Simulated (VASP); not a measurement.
## LuSi2Rh2: how cutoff and mesh change the relaxed cell

Aim: test the relaxed volume of LuSi2Rh2 against cutoff and mesh. The starting structure is a measured crystal structure from the Crystallography Open Database. The first relaxation on each setting starts from this cell expanded by 3 % in volume.

Method: Kohn-Sham DFT with plane waves and PAW; PBEsol, in VASP 6.6.1.

### 1. Set-up

It takes space group I4/mmm (No. 139, tetragonal). Conventional cell: a = 4.005 Å, b = 4.005 Å, c = 9.830 Å, α = 90.00°, β = 90.00°, γ = 90.00°. Lu has 10 Si at 3.14 to 3.56 Å and 8 Rh at 3.17 Å nearest. Rh has 4 Si at 2.29 Å and 4 Rh at 2.83 Å and 4 Lu at 3.17 Å nearest. Nearest to Si lie 4 Rh at 2.29 Å and 5 Si at 2.71 to 3.59 Å and 5 Lu at 3.14 to 3.56 Å. Farther neighbours are not listed.

### 2. Reference relaxation

This run starts from the cell of an earlier relaxation, which isn't shown; the restart sets up the plane waves anew.

The input, INCAR:

```
SYSTEM = LuSi2Rh2
PREC = Accurate
ENCUT = 450
EDIFF = 1E-06
NELM = 100
ISMEAR = 1
SIGMA = 0.15
LREAL = .FALSE.
ALGO = Normal
GGA = PS
NBANDS = 29
LASPH = .TRUE.
LORBIT = 11
LWAVE = .FALSE.
LCHARG = .FALSE.
KPAR = 8
IBRION = 2
NSW = 50
ISIF = 3
EDIFFG = -0.006
```

The input, POSCAR:

```
LuSi2Rh2
1.0
   -3.9834251790      0.0000000000      0.0000000000
    0.0000000000      3.9834251790      0.0000000000
    1.9917125895     -1.9917125895     -4.9127101313
Lu Rh Si
1 2 2
Direct
    0.0000000000      0.0000000000      0.0000000000
    0.2500000000      0.7500000000      0.5000000000
    0.7500000000      0.2500000000      0.5000000000
    0.3798327241      0.3798327241      0.7596654482
    0.6201672759      0.6201672759      0.2403345518
```

The input, KPOINTS:

```
Automatic mesh
0
Gamma
8 8 8
0 0 0
```

Potentials, in the order of the species: Lu_3, Rh_pv and Si (PBE family, release 64).

Run with:

```
mpirun -np 8 vasp_std
```

The program printed:

```text
[banner, memory and clock lines left out]
running    8 mpi-ranks, on    1 nodes
 distrk:  each k-point on    1 cores,    8 groups
 distr:  one band on    1 cores,    1 groups

 POSCAR found type information on POSCAR LuRhSi
 POSCAR found :  3 types and       5 ions
|                                                                             |
|           W    W    AA    RRRRR   N    N  II  N    N   GGGG   !!!           |
|           W    W   A  A   R    R  NN   N  II  NN   N  G    G  !!!           |
|           W    W  A    A  R    R  N N  N  II  N N  N  G       !!!           |
|           W WW W  AAAAAA  RRRRR   N  N N  II  N  N N  G  GGG   !            |
|           WW  WW  A    A  R   R   N   NN  II  N   NN  G    G                |
|           W    W  A    A  R    R  N    N  II  N    N   GGGG   !!!           |
|                                                                             |
|     For optimal performance we recommend to set                             |
|       NCORE = 2 up to number-of-cores-per-socket                            |
|     NCORE specifies how many cores store one orbital (NPAR=cpu/NCORE).      |
|     This setting can greatly improve the performance of VASP for DFT.       |
|     The default, NCORE=1 might be grossly inefficient on modern             |
|     multi-core architectures or massively parallel machines. Do your        |
|     Unfortunately you need to use the default for GW and RPA                |
|     calculations (for HF NCORE is supported but not extensively tested      |
|     yet).                                                                   |
|                                                                             |

|                                                                             |
|               ----> ADVICE to this user running VASP <----                  |
|                                                                             |
|     You enforced a specific xc type in the INCAR file but a different       |
|     [... a line on the potential file left out ...]
|     I HOPE YOU KNOW WHAT YOU ARE DOING!                                     |
|                                                                             |

 LDA part: xc-table for (Slater+PW92), standard interpolation
 POSCAR, INCAR and KPOINTS ok, starting setup
 FFT: planning ... GRIDC
 FFT: planning ... GRID_SOFT
 FFT: planning ... GRID
 WAVECAR not read
 entering main loop
       N       E                     dE             d eps       ncg     rms          rms(c)
DAV:   1     0.349602014370E+03    0.34960E+03   -0.23976E+04  5562   0.163E+03
DAV:   2    -0.240034876978E+02   -0.37361E+03   -0.36041E+03  5468   0.657E+02
DAV:   3    -0.399286699365E+02   -0.15925E+02   -0.15282E+02  5658   0.112E+02
DAV:   4    -0.402129627791E+02   -0.28429E+00   -0.28172E+00  5301   0.116E+01
DAV:   5    -0.402175759539E+02   -0.46132E-02   -0.45950E-02  4562   0.123E+00    0.299E+01
DAV:   6    -0.390125709713E+02    0.12050E+01   -0.14621E+01  4659   0.275E+01    0.135E+01
DAV:   7    -0.385700317485E+02    0.44254E+00   -0.55024E+00  5383   0.199E+01    0.110E+01
DAV:   8    -0.383927022221E+02    0.17733E+00   -0.69603E-01  4852   0.661E+00    0.243E+00
DAV:   9    -0.383920871522E+02    0.61507E-03   -0.61642E-02  5419   0.164E+00    0.662E-01
DAV:  10    -0.383899092992E+02    0.21779E-02   -0.18857E-02  4780   0.105E+00    0.182E-01
DAV:  11    -0.383898247550E+02    0.84544E-04   -0.13048E-03  4850   0.311E-01    0.569E-02
DAV:  12    -0.383898121819E+02    0.12573E-04   -0.13023E-04  5734   0.121E-01    0.155E-02
DAV:  13    -0.383898095389E+02    0.26430E-05   -0.11149E-05  4249   0.276E-02    0.480E-03
DAV:  14    -0.383898096080E+02   -0.69103E-07   -0.58129E-07  2416   0.880E-03
   1 F= -.38389810E+02 E0= -.38389824E+02  d E =-.383898E+02
 curvature:   0.00 expect dE= 0.000E+00 dE for cont linesearch  0.000E+00
 trial: gam= 0.00000 g(F)=  0.281E-07 g(S)=  0.720E-05 ort = 0.000E+00 (trialstep = 0.100E+01)
 search vector abs. value=  0.723E-05
 reached required accuracy - stopping structural energy minimisation
```

Elapsed: 11 s, on 8 MPI ranks of Intel Xeon 6975P-C (Granite Rapids), shared host; peak memory 2 GiB.

Lines that name or quote the potential files are left out of all logs, and their timing lines are given in words.

Parts of OUTCAR (step 2):

```text
ion  position               nearest neighbor table
   1  0.000  0.000  0.000-   4 3.05   5 3.05   5 3.05   5 3.05   4 3.05   4 3.05   5 3.05   4 3.05
                             3 3.16   2 3.16   3 3.16   2 3.16   3 3.16   3 3.16   2 3.16   2 3.16
   2  0.250  0.750  0.500-   4 2.37   5 2.37   5 2.37   4 2.37   3 2.82   3 2.82   3 2.82   3 2.82
                             1 3.16   1 3.16   1 3.16   1 3.16
   3  0.750  0.250  0.500-   4 2.37   5 2.37   5 2.37   4 2.37   2 2.82   2 2.82   2 2.82   2 2.82
                             1 3.16   1 3.16   1 3.16   1 3.16
   4  0.380  0.380  0.760-   5 2.36   2 2.37   3 2.37   3 2.37   2 2.37   1 3.05   1 3.05   1 3.05
                             1 3.05
   5  0.620  0.620  0.240-   4 2.36   3 2.37   2 2.37   3 2.37   2 2.37   1 3.05   1 3.05   1 3.05
                             1 3.05

  LATTYP: Found a body centered tetragonal cell.
 ALAT       =     3.9834251790
 C/A-ratio  =     2.4665758289

 Subroutine GETGRP returns: Found 16 space group operations
 (whereof 16 operations were pure point group operations)

The static configuration has the point symmetry D_4h.

 Found     59 irreducible k-points:

   k-points           NKPTS =     59   k-points in BZ     NKDIM =     59   number of bands    NBANDS=     29

   dimension x,y,z NGX =    28 NGY =   28 NGZ =   40
   dimension x,y,z NGXF=    56 NGYF=   56 NGZF=   80

   ENCUT  =  450.0 eV  33.07 Ry    5.75 a.u.   6.89  6.89  9.79*2*pi/ulx,y,z

   NELECT =      47.0000    total number of electrons

 k-points in reciprocal lattice and weights: Automatic mesh
   0.00000000  0.00000000  0.00000000       0.002
   0.12500000  0.00000000  0.00000000       0.016
   0.25000000  0.00000000  0.00000000       0.016
   0.37500000  0.00000000  0.00000000       0.016
   0.50000000  0.00000000  0.00000000       0.008
   0.12500000  0.12500000  0.00000000       0.016
   0.25000000  0.12500000  0.00000000       0.031
   0.37500000  0.12500000  0.00000000       0.031
   0.50000000  0.12500000  0.00000000       0.031
[...]
0.12500000  0.12500000  0.37500000       0.008
   0.00000000  0.00000000  0.50000000       0.002

 average (electrostatic) potential at core
       1 -26.1704       2 -73.5870       3 -73.5870       4 -80.0241       5 -80.0241

 E-fermi :   8.9342

 k-point     1 :       0.0000    0.0000    0.0000
  band No.  band energies     occupation
    ...
     20       6.9924      2.00000
     21       7.7020      2.00000
     22       8.1752      2.00000
     23       8.1752      2.00000
     24       8.5027      2.00037
     25       9.0406      0.07395
     26      11.1166     -0.00000
     27      11.1166     -0.00000
     28      12.0056      0.00000
     29      12.3590      0.00000

 k-point     2 :       0.1250    0.0000    0.0000
  band No.  band energies     occupation
    ...
     20       7.0987      2.00000
     21       7.5363      2.00000
     22       7.7414      2.00000
     23       7.9548      2.00000
     24       8.4793      2.00016
     25       9.4149     -0.00006
     26      10.4723     -0.00000
     27      10.9679     -0.00000
     28      12.7897      0.00000
     29      12.9610      0.00000

 k-point     3 :       0.2500    0.0000    0.0000
  band No.  band energies     occupation
    ...
     20       7.0510      2.00000
     21       7.0762      2.00000
     22       7.0948      2.00000
     23       7.6895      2.00000
     24       8.7269      2.06483
     25       9.3968     -0.00012
     26      10.5322     -0.00000
     27      11.2278     -0.00000
     28      13.3244      0.00000
     29      13.7771      0.00000

  Total       -0.0177668     -0.0177668     -0.0107296      0.0000000      0.0000000      0.0000000
  in kB       -0.3651612     -0.3651612     -0.2205258      0.0000000      0.0000000      0.0000000
  external PRESSURE =      -0.3169494 kB  Pullay stress =       0.0000000 kB

  energy-cutoff  :      450.00
  volume of cell :       77.95
      direct lattice vectors                 reciprocal lattice vectors
    -3.983425179  0.000000000  0.000000000    -0.251040237  0.000000000 -0.101776817
     0.000000000  3.983425179  0.000000000     0.000000000  0.251040237 -0.101776817
     1.991712590 -1.991712590 -4.912710131     0.000000000  0.000000000 -0.203553634

 POSITION                                       TOTAL-FORCE (eV/Angst)
 -----------------------------------------------------------------------------------
      0.00000      0.00000      0.00000        -0.000000     -0.000000      0.000000
      0.00000      1.99171     -2.45636         0.000000     -0.000000      0.000000
     -1.99171      0.00000     -2.45636         0.000000      0.000000      0.000000
      0.00000     -0.00000     -3.73202        -0.000000      0.000000      0.000540
     -1.99171      1.99171     -1.18069         0.000000     -0.000000     -0.000540
 -----------------------------------------------------------------------------------
    total drift:                               -0.000000      0.000000     -0.000000

  FREE ENERGIE OF THE ION-ELECTRON SYSTEM (eV)
  ---------------------------------------------------
  free  energy   TOTEN  =       -38.3898096080 eV

  energy  without entropy=      -38.3898524125  energy(sigma->0) =      -38.38982388

 reached required accuracy - stopping structural energy minimisation

 total charge
# of ion       s       p       d       tot
------------------------------------------
    1        0.344   6.572   1.005   7.921
    2        0.400   6.361   7.284  14.046
    3        0.400   6.361   7.284  14.046
    4        0.751   0.926   0.000   1.677
    5        0.751   0.926   0.000   1.677
--------------------------------------------------
tot          2.647  21.146  15.572  39.365

[... 3 further parts left out ...]
```

The data set Lu_3 holds the 4f electrons frozen in the core, so no f bands or f moments appear. This run has no spin polarisation. Its electron count is odd, so without a moment it is a metal by construction. The PAW data sets were made with PBE, which is usual practice but a small mismatch for other functionals. The run keeps the 16 symmetry operations of its start, so it cannot find a distortion of lower symmetry.

The reference relaxation ends at 15.591 Å³ an atom.

### 3. Relaxation with a cutoff of 250 eV

Against step 2 the input has ENCUT = 250. This run starts from the cell of an earlier relaxation, which isn't shown; the restart sets up the plane waves anew.

INCAR: that of step 2 with these lines changed.

```diff
@@ -2,3 +2,3 @@
 PREC = Accurate
-ENCUT = 450
+ENCUT = 250
 EDIFF = 1E-06
```

The input, POSCAR:

```
LuSi2Rh2
1.0
   -3.9703712422      0.0000000000      0.0000000000
    0.0000000000      3.9703712422      0.0000000000
    1.9851856211     -1.9851856211     -4.8932217427
Lu Rh Si
1 2 2
Direct
    0.0000000000      0.0000000000      0.0000000000
    0.2500000000      0.7500000000      0.5000000000
    0.7500000000      0.2500000000      0.5000000000
    0.3801183845      0.3801183845      0.7602367691
    0.6198816155      0.6198816155      0.2397632309
```

KPOINTS is that of step 2.

Run with:

```
mpirun -np 8 vasp_std
```

The program printed:

```text
[banner, memory and clock lines left out]
running    8 mpi-ranks, on    1 nodes
[...]
[... a notice as in an earlier step ...]

 [... a notice as in an earlier step ...]

 LDA part: xc-table for (Slater+PW92), standard interpolation
 POSCAR, INCAR and KPOINTS ok, starting setup
[...]
entering main loop
       N       E                     dE             d eps       ncg     rms          rms(c)
DAV:   1     0.246134488246E+03    0.24613E+03   -0.18152E+04  5851   0.122E+03
DAV:   2    -0.291630366376E+02   -0.27530E+03   -0.26349E+03  5652   0.562E+02
DAV:   3    -0.399660898837E+02   -0.10803E+02   -0.10294E+02  5548   0.895E+01
DAV:   4    -0.401474294976E+02   -0.18134E+00   -0.18027E+00  5275   0.824E+00
[...]
DAV:  11    -0.383165126702E+02    0.88291E-04   -0.10434E-03  4932   0.262E-01    0.587E-02
DAV:  12    -0.383165041804E+02    0.84897E-05   -0.72965E-05  5432   0.860E-02    0.111E-02
DAV:  13    -0.383165032630E+02    0.91743E-06   -0.42587E-06  3664   0.164E-02
   1 F= -.38316503E+02 E0= -.38316436E+02  d E =-.383165E+02
[... from here on, the cycles between the ionic steps are left out ...]
   2 F= -.38305833E+02 E0= -.38305702E+02  d E =0.106699E-01
   3 F= -.38319137E+02 E0= -.38319052E+02  d E =-.263403E-02
   4 F= -.38319137E+02 E0= -.38319051E+02  d E =-.263331E-02
   5 F= -.38319238E+02 E0= -.38319128E+02  d E =-.100998E-03
 trial-energy change:   -0.000101  1 .order   -0.000104   -0.000222    0.000014
 step:   0.8118(harm=  0.8118)  dis= 0.00203  next Energy=   -38.319241 (dE=-0.105E-03)
 reached required accuracy - stopping structural energy minimisation
```

The job ended after 12 s (8 MPI ranks; peak memory 1.3 GiB).

OUTCAR, selected parts (step 3):

```text
  Total       -0.0157574     -0.0157574      0.0165951      0.0000000      0.0000000     -0.0000000
  in kB       -0.3296938     -0.3296938      0.3472210      0.0000000      0.0000000     -0.0000000
  external PRESSURE =      -0.1040555 kB  Pullay stress =       0.0000000 kB

 POSITION                                       TOTAL-FORCE (eV/Angst)
 -----------------------------------------------------------------------------------
      0.00000      3.96050     -0.00000        -0.000000     -0.000000      0.000000
      0.00000      1.98025     -2.44093         0.000000      0.000000      0.000000
     -1.98025      0.00000     -2.44093        -0.000000     -0.000000      0.000000
      0.00000     -0.00000     -3.71352        -0.000000      0.000000      0.003780
     -1.98025      1.98025     -1.16834         0.000000     -0.000000     -0.003780
 -----------------------------------------------------------------------------------
    total drift:                                0.000000      0.000000     -0.000000

  FREE ENERGIE OF THE ION-ELECTRON SYSTEM (eV)
  ---------------------------------------------------
  free  energy   TOTEN  =       -38.3192375750 eV

  energy  without entropy=      -38.3189084908  energy(sigma->0) =      -38.31912788

[... 2 parts as in an earlier step ...]

[... 2 further parts left out ...]
[key lines of the parts left out:]
E-fermi :   9.1432
```

With a cutoff of 250 eV the cell ends at 15.315 Å³ an atom, -1.77 % from the reference.

### 4. Relaxation with a 5×5×5 mesh

Against step 2 the input has a 5×5×5 mesh. This run starts from the cell of an earlier relaxation, which isn't shown; the restart sets up the plane waves anew.

INCAR: that of step 3 with these lines changed.

```diff
@@ -2,3 +2,3 @@
 PREC = Accurate
-ENCUT = 250
+ENCUT = 450
 EDIFF = 1E-06
```

The input, POSCAR:

```
LuSi2Rh2
1.0
   -3.9806270650      0.0000000000      0.0000000000
    0.0000000000      3.9806270650      0.0000000000
    1.9903135325     -1.9903135325     -4.9229946827
Lu Rh Si
1 2 2
Direct
    0.0000000000      0.0000000000      0.0000000000
    0.2500000000      0.7500000000      0.5000000000
    0.7500000000      0.2500000000      0.5000000000
    0.3796194454      0.3796194454      0.7592388908
    0.6203805546      0.6203805546      0.2407611092
```

The input, KPOINTS:

```
Automatic mesh
0
Gamma
5 5 5
0 0 0
```

Run with:

```
mpirun -np 8 vasp_std
```

The program printed:

```text
[... set-up lines as in an earlier step ...]
 entering main loop
       N       E                     dE             d eps       ncg     rms          rms(c)
DAV:   1     0.352097401583E+03    0.35210E+03   -0.23860E+04  1686   0.162E+03
DAV:   2    -0.244701824333E+02   -0.37657E+03   -0.36398E+03  1680   0.665E+02
DAV:   3    -0.399789730143E+02   -0.15509E+02   -0.15093E+02  1728   0.112E+02
DAV:   4    -0.402265863613E+02   -0.24761E+00   -0.24656E+00  1619   0.108E+01
[...]
DAV:  12    -0.383967126171E+02    0.22235E-05   -0.59356E-05  1722   0.836E-02    0.129E-02
DAV:  13    -0.383967111399E+02    0.14773E-05   -0.48153E-06  1155   0.179E-02    0.492E-03
DAV:  14    -0.383967110398E+02    0.10005E-06   -0.47363E-07   762   0.897E-03
   1 F= -.38396711E+02 E0= -.38395777E+02  d E =-.383967E+02
[...]
reached required accuracy - stopping structural energy minimisation
```

Run time: 5 s. Hardware: 8 MPI ranks; peak memory 1.6 GiB.

From OUTCAR (step 4):

```text
  Total       -0.0093305     -0.0093305      0.0068930      0.0000000      0.0000000     -0.0000000
  in kB       -0.1916391     -0.1916391      0.1415750      0.0000000      0.0000000     -0.0000000
  external PRESSURE =      -0.0805677 kB  Pullay stress =       0.0000000 kB

 POSITION                                       TOTAL-FORCE (eV/Angst)
 -----------------------------------------------------------------------------------
      0.00000      0.00000      0.00000        -0.000000      0.000000      0.000000
      0.00000      1.99031     -2.46150         0.000000      0.000000      0.000000
     -1.99031      0.00000     -2.46150         0.000000     -0.000000     -0.000000
     -0.00000      0.00000     -3.73773         0.000000     -0.000000     -0.004140
     -1.99031      1.99031     -1.18527        -0.000000      0.000000      0.004140
 -----------------------------------------------------------------------------------
    total drift:                               -0.000000      0.000000     -0.000000

  FREE ENERGIE OF THE ION-ELECTRON SYSTEM (eV)
  ---------------------------------------------------
  free  energy   TOTEN  =       -38.3967110398 eV

  energy  without entropy=      -38.3939087341  energy(sigma->0) =      -38.39577694

[... 1 part as in an earlier step ...]

[... 3 further parts left out ...]
[key lines of the parts left out:]
E-fermi :   8.8681
```

With a 5×5×5 mesh the cell ends at 15.601 Å³ an atom, +0.07 % from the reference.

[end of part 1 of 2]

[Lines on the potential files, build, host, timing and source positions are cut from VASP's logs without a mark.]

[Logs are printed without paths, hosts, clocks, repeated set-up lines and the standing remarks that a program may print on its own settings, such as how far it seeks lower states.]

[Hosts, paths, dates, database ids (printed as entryN), source tags and the programs' standing remarks are cut or masked in the printed files.]
